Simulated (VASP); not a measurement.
# TeAs (Fm-3m) in VASP: further runs

TeAs is run at these levels: PBEsol+D3(BJ); tasks: single point.

Program: VASP 6.6.1. These are calculated values, not measurements. Logs are shortened: lines on timing, memory, paths and dates and some standing lists are left out, and cuts for length are marked.

## 1. The cell of the first run

It takes space group Fm-3m (No. 225, cubic). Conventional cell: a = 5.657 Å, b = 5.657 Å, c = 5.657 Å, α = 90.00°, β = 90.00°, γ = 90.00°. Te (site symmetry m-3m) has 6 As at 2.83 Å within 3.7 Å. Within 3.7 Å of As (site symmetry m-3m) lie 6 Te at 2.83 Å.

## 2. Single point, PBEsol+D3(BJ) (22.63 Å³/atom)

Contents of INCAR:

```
ALGO     = Normal         # electronic algorithm
EDIFF    = 1E-6           # SCF threshold, eV
ENCUT    = 520            # plane-wave cutoff, eV
GGA      = PS             # functional
ISIF     = 2              # what is computed and relaxed
ISMEAR   = 0              # smearing method
IVDW     = 12             # dispersion correction
LASPH    = True           # aspherical terms in the spheres
LCHARG   = True           # write CHGCAR
LELF     = True           # ELF
LREAL    = False          # projectors in reciprocal space
LVHAR    = True         
LWAVE    = False          # write WAVECAR
NBANDS   = 12             # bands
NELM     = 60             # most SCF steps
PREC     = Accurate       # precision mode
SIGMA    = 0.1            # smearing width, eV
```

Contents of KPOINTS:

```
k-points
0
Gamma
  12 12 12
```

Contents of POSCAR:

```
TeAs
1.0
    0.0000000000      2.8284972359      2.8284972359
    2.8284972359      0.0000000000      2.8284972359
    2.8284972359      2.8284972359      0.0000000000
Te As
1 1
Direct
    0.5000000000      0.5000000000      0.5000000000
    0.0000000000      0.0000000000      0.0000000000
```

Potentials or basis: VASP PAW PBE potentials, release 64 (Te, As).

Run with:

```
cat potpaw_PBE.64/Te/POTCAR potpaw_PBE.64/As/POTCAR > POTCAR
mpirun -np 1 vasp_std > vasp.out
```

OUTCAR:

```text
EDIFF = 1E-6
   ENCUT = 520
   GGA = PS
   ISIF = 2
   ISMEAR = 0
   IVDW = 12
   LASPH = True
   LREAL = False
   NELM = 60
   PREC = Accurate
 IVDW          = 12

 ion  position               nearest neighbor table
   1  0.500  0.500  0.500-   2 2.83   2 2.83   2 2.83   2 2.83   2 2.83   2 2.83
   2  0.000  0.000  0.000-   1 2.83   1 2.83   1 2.83   1 2.83   1 2.83   1 2.83

  LATTYP: Found a face centered cubic cell.
 ALAT       =     5.6569944718

  Lattice vectors:

 A1 = (   0.0000000000,   2.8284972359,   2.8284972359)
 A2 = (   2.8284972359,   0.0000000000,   2.8284972359)
 A3 = (   2.8284972359,   2.8284972359,   0.0000000000)

Analysis of symmetry for initial positions (statically):
=====================================================================
 Subroutine PRICEL returns:
 Original cell was already a primitive cell.

 Routine SETGRP: Setting up the symmetry group for a
 face centered cubic supercell.

 Subroutine GETGRP returns: Found 48 space group operations
 (whereof 48 operations were pure point group operations)
 out of a pool of 48 trial point group operations.

The static configuration has the point symmetry O_h .

Analysis of symmetry for dynamics (positions and initial velocities):
=====================================================================
 Subroutine PRICEL returns:
 Original cell was already a primitive cell.

 Routine SETGRP: Setting up the symmetry group for a
 face centered cubic supercell.

 Subroutine GETGRP returns: Found 48 space group operations
 (whereof 48 operations were pure point group operations)
 out of a pool of 48 trial point group operations.

The dynamic configuration has the point symmetry O_h .

 Subroutine INISYM returns: Found 48 space group operations
 (whereof 48 operations are pure point group operations),
 and found     1 'primitive' translations

----------------------------------------------------------------------------------------

                                     Primitive cell

  volume of cell :      45.2582

  direct lattice vectors                    reciprocal lattice vectors
     0.000000000  2.828497236  2.828497236    -0.176772313  0.176772313  0.176772313
     2.828497236  0.000000000  2.828497236     0.176772313 -0.176772313  0.176772313
     2.828497236  2.828497236  0.000000000     0.176772313  0.176772313 -0.176772313

  length of vectors
     4.000099152  4.000099152  4.000099152     0.306178628  0.306178628  0.306178628

  position of ions in fractional coordinates (direct lattice)
     0.500000000  0.500000000  0.500000000
     0.000000000  0.000000000  0.000000000

  ion indices of the primitive-cell ions
   primitive index   ion index
                 1           1
                 2           2

----------------------------------------------------------------------------------------

 KPOINTS: k-points

Automatic generation of k-mesh.
 Grid dimensions read from file:
 generate k-points for:   12   12   12

 Generating k-lattice:

  Cartesian coordinates                     Fractional coordinates (reciprocal lattice)
    -0.014731026  0.014731026  0.014731026     0.083333333  0.000000000  0.000000000
     0.014731026 -0.014731026  0.014731026     0.000000000  0.083333333  0.000000000
     0.014731026  0.014731026 -0.014731026     0.000000000  0.000000000  0.083333333

  Length of vectors
     0.025514886  0.025514886  0.025514886

  Shift w.r.t. Gamma in fractional coordinates (k-lattice)
     0.000000000  0.000000000  0.000000000

 Subroutine IBZKPT returns following result:
 ===========================================

 Found     72 irreducible k-points:

 Following reciprocal coordinates:
            Coordinates               Weight
  0.000000  0.000000  0.000000      1.000000
  0.083333  0.000000  0.000000      8.000000
  0.166667  0.000000  0.000000      8.000000
  0.250000  0.000000  0.000000      8.000000
  0.333333  0.000000  0.000000      8.000000
  0.416667  0.000000  0.000000      8.000000
[... 16 lines left out ...]
  0.500000  0.166667  0.000000     24.000000
 -0.416667  0.166667  0.000000     24.000000
 [... further k-points ...]
   k-points           NKPTS =     72   k-points in BZ     NKDIM =     72   number of bands    NBANDS=     12
   number of dos      NEDOS =    301   number of ions     NIONS =      2
   total plane-waves  NPLWV =  27000
   dimension x,y,z NGX =    30 NGY =   30 NGZ =   30
   dimension x,y,z NGXF=    60 NGYF=   60 NGZF=   60
   ions per type =               1   1
   NGX,Y,Z   is equivalent  to a cutoff of  12.47, 12.47, 12.47 a.u.
   NGXF,Y,Z  is equivalent  to a cutoff of  24.94, 24.94, 24.94 a.u.
 SYSTEM =  unknown system
   PREC   = accura    normal or accurate (medium, high low for compatibility)
   ISTART =      0    job   : 0-new  1-cont  2-samecut
   ICHARG =      2    charge: 1-file 2-atom 10-const
   ISPIN  =      1    spin polarized calculation?
   LNONCOLLINEAR =      F non collinear calculations
   LSORBIT =      F    spin-orbit coupling
   LASPH  =      T    aspherical Exc in radial PAW
   ENCUT  =  520.0 eV  38.22 Ry    6.18 a.u.   7.44  7.44  7.44*2*pi/ulx,y,z
   NELM   =     60;   NELMIN=  2; NELMDL= -5     # of ELM steps
   EDIFF  = 0.1E-05   stopping-criterion for ELM
   LREAL  =      F    real-space projection
   EDIFFG = 0.1E-04   stopping-criterion for IOM
   NSW    =      0    number of steps for IOM
   IBRION =     -1    ionic relax: 0-MD 1-quasi-New 2-CG
   NFREE  =      0    steps in history (QN), initial steepest desc. (CG)
   ISIF   =      2    stress and relaxation
   ISYM   =      2    0-nonsym 1-usesym 2-fastsym
   POTIM  = 0.5000    time-step for ionic-motion
   TEBEG  =    0.0;   TEEND  =   0.0 temperature during run
   PSTRESS=    0.0 pullay stress
   NELECT =      11.0000    total number of electrons
   NUPDOWN=      -1.0000    fix difference up-down
   EMIN   =  10.00;   EMAX   =-10.00  energy-range for DOS
   EFERMI =   0.00;   METHOD = LEGACY
   ISMEAR =     0;   SIGMA  =   0.10  broadening in eV -4-tet -1-fermi 0-gaus
   EFERMI_NEDOS =   21; number of points for ismear=-14 and -15
   IALGO  =     38    algorithm
   IMIX   =      4    mixing-type and parameters
     AMIX     =   0.40;   BMIX     =  1.00
     AMIX_MAG =   1.60;   BMIX_MAG =  1.00
  volume/ion in A,a.u.               =      22.63       152.71
  Fermi-wavevector in a.u.,A,eV,Ry     =   1.021661  1.930659 14.201630  1.043790
  Thomas-Fermi vector in A             =   2.155297
   LORBIT       =      0    0 simple, 1 ext, 2 COOP (PROOUT), +10 PAW based schemes
   GGA     = PS    functional components
   LHFCALC =     F    Hartree Fock is set to
   AEXX    =    0.0000 exact exchange contribution
   IVDW    =    12    specifies the selected vdW correction
   LEPSILON=     F    determine dielectric tensor
   LRPA    =     F    only Hartree local field effects (RPA)
 non-spin polarized calculation
 Gauss-broadening in eV      SIGMA  =   0.10
  energy-cutoff  :      520.00
  volume of cell :       45.26
 maximum number of plane-waves:      1243
 NGX is ok and might be reduce to    30
   NGX = 15   NGY = 15   NGZ = 15

 number of electron      11.0000001 magnetization

 Free energy of the ion-electron system (eV)
  ---------------------------------------------------
  ext. energy  EPLUGINS =         0.00000000
  ---------------------------------------------------
  free energy    TOTEN  =        -8.37615413 eV

  energy without entropy =       -8.36940647  energy(sigma->0) =       -8.37278030

 E-fermi :   8.1570     XC(G=0): -10.5430

 val. band max:        8.1448530214   @ k =  -0.4167   0.1667   0.0000
 cond. band min:       8.1647105291   @ k =   0.5000   0.0833   0.0000
 fundamental gap:      0.0198575077
 Fermi energy:         8.1569937656

 k-point     1 :       0.0000    0.0000    0.0000
  band No.  band energies     occupation
      1      -7.3197      2.00000
      2       1.9119      2.00000
      3       5.2008      2.00000
      4       5.2008      2.00000
      5       5.2008      2.00000
      6      10.8275      0.00000
      7      10.8275      0.00000
      8      10.8275      0.00000
      9      12.7275      0.00000
     10      12.7275      0.00000
     11      12.7275      0.00000
     12      15.1452      0.00000

 k-point     2 :       0.0833    0.0000    0.0000
  band No.  band energies     occupation
      1      -7.2307      2.00000
      2       1.4694      2.00000
      3       5.2142      2.00000
      4       5.2142      2.00000
      5       5.4616      2.00000
      6      10.4101      0.00000
      7      10.4101      0.00000
      8      10.5440      0.00000
      9      12.6484      0.00000
     10      12.9024      0.00000
     11      12.9024      0.00000
     12      15.7138      0.00000

 k-point     3 :       0.1667    0.0000    0.0000
  band No.  band energies     occupation
      1      -6.9645      2.00000
      2       0.4660      2.00000
      3       5.2645      2.00000
      4       5.2645      2.00000
      5       5.9336      2.00000
      6       9.5344      0.00000
      7       9.5344      0.00000
      8       9.8924      0.00000
      9      12.7356      0.00000
     10      13.4148      0.00000
     11      13.4148      0.00000
     12      17.0416      0.00000
[... 286 lines left out ...]
 k-point    23 :       0.5000    0.1667    0.0000
  band No.  band energies     occupation
      1      -4.6525      2.00000
      2      -3.2363      2.00000
      3       3.5751      2.00000
      4       4.5030      2.00000
      5       4.9960      2.00000
      6       8.8217      0.00000
      7       9.4342      0.00000
      8      10.3687      0.00000
      9      13.6583      0.00000
     10      17.1760      0.00000
     11      18.0896      0.00000
     12      18.6549      0.00000

 k-point    24 :      -0.4167    0.1667    0.0000
  band No.  band energies     occupation
      1      -4.3692      2.00000
      2      -3.5836      2.00000
      3       3.2040      2.00000
      4       4.9374      2.00000
      5       5.4538      2.00000
      6       8.1449      1.13632
      7       8.9509      0.00000
      8      10.8504      0.00000
      9      15.1562      0.00000
     10      15.6340      0.00000
     11      16.5499      0.00000
     12      19.8064      0.00000

 [... further k-points ...]

------------------------ aborting loop because EDIFF is reached ----------------------------------------

 Edisp (eV)   -0.94439

 E8    (eV) :    -0.6261

  FORCE on cell =-STRESS in cart. coord.  units (eV):
  Direction    XX          YY          ZZ          XY          YZ          ZX
  --------------------------------------------------------------------------------------
  -------------------------------------------------------------------------------------
  Total       1.61521     1.61521     1.61521     0.00000     0.00000    -0.00000
  in kB      57.17960    57.17960    57.17960     0.00000     0.00000    -0.00000
  external pressure =       57.18 kB  Pullay stress =        0.00 kB

 VOLUME and BASIS-vectors are now :
 -----------------------------------------------------------------------------
  energy-cutoff  :      520.00
  volume of cell :       45.26
      direct lattice vectors                 reciprocal lattice vectors
     0.000000000  2.828497236  2.828497236    -0.176772313  0.176772313  0.176772313
     2.828497236  0.000000000  2.828497236     0.176772313 -0.176772313  0.176772313
     2.828497236  2.828497236  0.000000000     0.176772313  0.176772313 -0.176772313

 POSITION                                       TOTAL-FORCE (eV/Angst)
 -----------------------------------------------------------------------------------
      2.82850      2.82850      2.82850         0.000000      0.000000      0.000000
      0.00000      0.00000      0.00000         0.000000      0.000000     -0.000000
 -----------------------------------------------------------------------------------
    total drift:                               -0.000000     -0.000000      0.000000

  FREE ENERGIE OF THE ION-ELECTRON SYSTEM (eV)
  ---------------------------------------------------
  free  energy   TOTEN  =        -9.3205486667 eV

  energy  without entropy=       -9.3138010050  energy(sigma->0) =       -9.31717484
```

Run time: 14 s. Hardware: 1 thread of Intel Xeon 6975P-C (Granite Rapids), shared host; peak memory 0.2 GiB.

What came out:

| Property | Result |
| --- | --- |
| Free energy | -9.3205 eV |
| Pressure | 5.7 GPa |
| Band gap on the k mesh | zero (an odd number of electrons leaves a band half filled) |
| Dispersion energy per atom | -0.472 eV |

Levels at points of the mesh, in eV from the Fermi level:
```
           k point  band 1  band 2  band 3  band 4  band 5  band 6  band 7  band 8  band 9  band 10
(0.00, 0.00, 0.00)  -15.48   -6.25   -2.96   -2.96   -2.96    2.67    2.67    2.67    4.57     4.57
(0.50, 0.00, 0.00)  -12.61  -12.09   -1.99   -1.99   -1.57   -1.57   -1.21   -0.44    8.81     9.21
(0.50, 0.50, 0.00)  -12.63   -9.55   -7.63   -5.20   -5.20    1.40    4.88    4.88    7.01     9.48
```

Caveat: the cell differs from its parent crystal (volume scaled by 0.94); the PAW data sets were made with another functional, which shifts forces and pressure a little; spin-orbit coupling is left out, which moves the levels of the heavy elements.

## 3. Single point, PBEsol+D3(BJ) (23.35 Å³/atom)

Contents of INCAR:

```
SYSTEM = TeAs
PREC = Accurate
ENCUT = 520
EDIFF = 1E-6
ISMEAR = 0
SIGMA = 0.1
LREAL = .FALSE.
LASPH = .TRUE.
NELM = 60
ALGO = Normal
ISIF = 2
LWAVE = .FALSE.
LCHARG = .FALSE.
GGA = PS
IVDW = 12
NBANDS = 12
```

Contents of KPOINTS:

```
Automatic mesh
0
G
  12 12 12
  0 0 0
```

Contents of POSCAR:

```
TeAs
1.0
    0.0000000000      2.8582730792      2.8582730792
    2.8582730792      0.0000000000      2.8582730792
    2.8582730792      2.8582730792      0.0000000000
Te As
1 1
Direct
    0.5000000000      0.5000000000      0.5000000000
    0.0000000000      0.0000000000      0.0000000000
```

Potentials or basis: VASP PAW PBE potentials, release 64 (Te, As).

Run with:

```
cat potpaw_PBE.64/Te/POTCAR potpaw_PBE.64/As/POTCAR > POTCAR
mpirun -np 1 vasp_std > vasp.out
```

Run time: 13 s. Hardware: 1 thread of Intel Xeon 6975P-C (Granite Rapids), shared host; peak memory 0.2 GiB.

It converged, with:

```
Free energy                : -9.3582 eV
Pressure                   : 2.7 GPa
Band gap on the k mesh     : zero (an odd number of electrons leaves a band half filled)
Dispersion energy per atom : -0.457 eV
```

Levels at points of the mesh, in eV from the Fermi level:
```csv
k point,band 1,band 2,band 3,band 4,band 5,band 6,band 7,band 8,band 9,band 10
"(0.00, 0.00, 0.00)",-15.17,-6.42,-2.85,-2.85,-2.85,2.61,2.61,2.61,4.66,4.66
"(0.50, 0.00, 0.00)",-12.42,-11.88,-1.91,-1.91,-1.47,-1.47,-1.22,-0.46,8.70,9.11
"(0.50, 0.50, 0.00)",-12.46,-9.53,-7.34,-5.01,-5.01,1.58,4.71,4.71,6.71,9.42
```

Caveat: the cell differs from its parent crystal (volume scaled by 0.97); the PAW data sets were made with another functional, which shifts forces and pressure a little; spin-orbit coupling is left out, which moves the levels of the heavy elements.
